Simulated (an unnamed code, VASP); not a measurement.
# BaO2 in two plane-wave programs, part 2 of 2

Aim: how closely do two programs agree when they are given the same cell, functional and k mesh? The cell is taken from a series of runs on this material, whose earlier steps may have relaxed, scaled, displaced or heated it; both programs get it as it stands.

VASP 6.6.1 and the unnamed code.

So far: The structure; the unnamed code: relaxation of cell and atoms, PBEsol; VASP: relaxation of cell and atoms, PBEsol.

## Step 3: VASP: relaxation of cell and atoms, PBEsol (continued)

Level of this step: VASP Kohn-Sham DFT of a periodic cell, PBEsol, VASP PAW PBE potentials, recommended; plane waves and PAW (Ba_sv, O) (VASP).

Numbers of over 12 decimals in the logs are rounded to 6 here.

From OUTCAR (step 3):

```text
 ion  position               nearest neighbor table
   1  0.000  0.000  0.000-   2 2.65   3 2.65   3 2.79   3 2.79   3 2.79   2 2.79   2 2.79   2 2.79
                             3 2.79   2 2.79
   2  0.391  0.391  0.000-   3 1.48   1 2.65   1 2.79   1 2.79   1 2.79   1 2.79
   3  0.609  0.609  0.000-   2 1.48   1 2.65   1 2.79   1 2.79   1 2.79   1 2.79

----------------------------------------------------------------------------------------

  volume of cell :      48.9827

  direct lattice vectors                    reciprocal lattice vectors
    -1.900800000  1.900800000  3.389300000     0.000000000  0.263047138  0.147523087
     1.900800000 -1.900800000  3.389300000     0.263047138  0.000000000  0.147523087
     1.900800000  1.900800000 -3.389300000     0.263047138  0.263047138  0.000000000

 Following reciprocal coordinates:
            Coordinates               Weight
  0.000000  0.000000  0.000000      1.000000
  0.125000  0.000000  0.000000      8.000000
  0.250000  0.000000  0.000000      8.000000
  0.375000  0.000000  0.000000      8.000000
  0.500000  0.000000  0.000000      4.000000
  0.125000  0.125000  0.000000      8.000000
  0.250000  0.125000 -0.000000     16.000000
  0.375000  0.125000  0.000000     16.000000
  0.500000  0.125000  0.000000     16.000000
 -0.375000  0.125000  0.000000     16.000000
 -0.250000  0.125000  0.000000     16.000000
 -0.125000  0.125000  0.000000      4.000000
  0.250000  0.250000  0.000000      8.000000
  0.375000  0.250000  0.000000     16.000000
  0.500000  0.250000 -0.000000     16.000000
 -0.375000  0.250000 -0.000000     16.000000
 -0.250000  0.250000  0.000000      4.000000
  0.375000  0.375000  0.000000      8.000000
  0.500000  0.375000 -0.000000     16.000000
 -0.375000  0.375000  0.000000      4.000000
  0.500000  0.500000  0.000000      2.000000
  0.125000  0.125000  0.125000      8.000000
[...]
band No.  band energies     occupation
      1     -23.8837      2.00000
      2     -18.3950      2.00000
      3     -11.9322      2.00000
      4      -8.7855      2.00000
      5      -8.6415      2.00000
      6      -8.5300      2.00000
      7      -3.9190      2.00000
      8      -1.7844      2.00000
      9      -1.1149      2.00000
     10       0.9996      2.00000
     11       1.5156      2.00000
     12       6.2508      0.00000
     13       7.4171      0.00000
     14       7.6048      0.00000
     15       9.4611      0.00000

 k-point    13 :       0.2500    0.2500    0.0000
  band No.  band energies     occupation
      1     -23.6844      2.00000
      2     -18.5975      2.00000
      3     -12.1140      2.00000
      4      -9.3029      2.00000
      5      -9.0214      2.00000
      6      -8.6958      2.00000
      7      -2.6206      2.00000
      8      -2.2351      2.00000
      9      -1.0835      2.00000
     10       1.4735      2.00000
     11       1.9597      2.00000
     12       5.5456      0.00000
     13       7.5225      0.00000
     14       8.1257      0.00000
     15       9.3660      0.00000

 k-point    14 :       0.3750    0.2500    0.0000
  band No.  band energies     occupation
      1     -23.6188      2.00000
      2     -18.6378      2.00000
      3     -12.1885      2.00000
      4      -9.4703      2.00000
      5      -8.9489      2.00000
      6      -8.8751      2.00000
      7      -2.6705      2.00000
      8      -1.9776      2.00000
      9      -1.1974      2.00000
     10       1.5069      2.00000
     11       1.7331      2.00000
     12       5.7659      0.00000
     13       7.9897      0.00000
     14       8.5814      0.00000
     15       9.4782      0.00000

 k-point    15 :       0.5000    0.2500   -0.0000
  band No.  band energies     occupation
      1     -23.6070      2.00000
      2     -18.6377      2.00000
      3     -12.2034      2.00000
      4      -9.4173      2.00000
      5      -9.1229      2.00000
      6      -8.7108      2.00000
      7      -3.0089      2.00000
      8      -1.5527      2.00000
      9      -1.5395      2.00000
     10       0.9302      2.00000
     11       2.0315      2.00000
     12       6.2914      0.00000
     13       8.1294      0.00000
     14       9.1176      0.00000
     15       9.5771      0.00000

 [... further k-points ...]

------------------------ aborting loop because EDIFF is reached ----------------------------------------

  FORCE on cell =-STRESS in cart. coord.  units (eV):
  Direction    XX          YY          ZZ          XY          YZ          ZX
  --------------------------------------------------------------------------------------
  augment     5.42470     5.42470     0.26024     0.00001     0.00002     0.00002
  -------------------------------------------------------------------------------------
  Total        0.0091674      0.0091674     -0.0078722      0.0000000      0.0000000      0.0000000
  in kB        0.2979123      0.2979123     -0.2558243      0.0000000      0.0000000      0.0000000
  external PRESSURE =       0.1133335 kB  Pullay stress =       0.0000000 kB

 VOLUME and BASIS-vectors are now :
 -----------------------------------------------------------------------------
  energy-cutoff  :      600.00
  volume of cell :       49.30
      direct lattice vectors                 reciprocal lattice vectors
    -1.901629352  1.901629352  3.408431343     0.000000000  0.262932416  0.146695048
     1.901629352 -1.901629352  3.408431343     0.262932416  0.000000000  0.146695048
     1.901629352  1.901629352 -3.408431343     0.262932416  0.262932416  0.000000000

 POSITION                                       TOTAL-FORCE (eV/Angst)
 -----------------------------------------------------------------------------------
      1.90163      1.90163      3.40843        -0.000000     -0.000000      0.000000
      1.90163      1.90163     -0.74094         0.000000      0.000000      0.003646
      0.00000      0.00000      4.14937        -0.000000     -0.000000     -0.003646
 -----------------------------------------------------------------------------------
    total drift:                               -0.000000     -0.000000      0.000000

  FREE ENERGIE OF THE ION-ELECTRON SYSTEM (eV)
  ---------------------------------------------------
  free  energy   TOTEN  =       -18.3106531755 eV

  energy  without entropy=      -18.3106531755  energy(sigma->0) =      -18.31065318

 reached required accuracy - stopping structural energy minimisation

[... 9 further parts left out ...]
```

CONTCAR:

```
BaO2
   1.00000000000000
    -1.9016293516849669    1.9016293516849669    3.4084313428585449
     1.9016293516849669   -1.9016293516849669    3.4084313428585449
     1.9016293516849669    1.9016293516849669   -3.4084313428585449
  Ba              O
     1     2
Direct
     1.0000000000000000    1.0000000000000000    1.0000000000000000
     0.3913076168244061    0.3913076168244061    1.0000000000000000
     0.6086923831755939    0.6086923831755939    0.0000000000000000
```

Harder data sets than Ba_sv exist (the GW ones), and pressures, volumes and forces can shift noticeably with them.

## Step 4: Differences

Known differences besides the potentials themselves: the cutoff is 420 eV in the unnamed code and 600 eV in VASP; the unnamed code makes its cores anew for this functional, VASP keeps those of its PBE data sets; the unnamed code adds a Pulay correction to the stress that steers its cell, VASP none. Total energies have different zeros and are not compared.

Both answers:

```csv
quantity,unnamed code,VASP,difference
volume (Å³),48.09,49.30,-2.46 %
"edge a after relaxation, in the typed setting (Å)",4.304,4.342,-0.86 %
```

## Step 5: Outcome

| Property | Result |
| --- | --- |
| difference in volume (relaxation of cell and atoms, PBEsol) | -2.5 % |

**Reading.** The difference in volume is -2.5 % (relaxation of cell and atoms, PBEsol), beyond the 1.2 % picked in this series as the mark of a large difference, as far as the stopping tolerances let one tell. What causes the difference of the relaxation of cell and atoms, PBEsol pair stays open here. Such differences can come from data sets, numerical settings and the points named under the comparisons, not from the functional's error against experiment.

Measured cost of the runs behind these results (cell relaxation, PBEsol, BaO2, 3 atoms, k-mesh 8×8×8), on shared hosts:

| program | cutoff | hardware | wall time |
| --- | --- | --- | --- |
| VASP | 600 eV | 1 MPI rank of an x86-64 processor (model not recorded) | not given |
| unnamed code | 420 eV | 4 threads of Arm Neoverse V2 | 6.6 s |

[Lines on the potential files, build, host, timing and source positions are cut from VASP's logs without a mark.]

[Logs are printed without paths, hosts, clocks, repeated set-up lines and the standing remarks that a program may print on its own settings, such as how far it seeks lower states.]

[Hosts, paths, dates, database ids (printed as entryN), source tags and the programs' standing remarks are cut or masked in the printed files.]

[VASP runs that did not converge can be left out without a line of their own.]
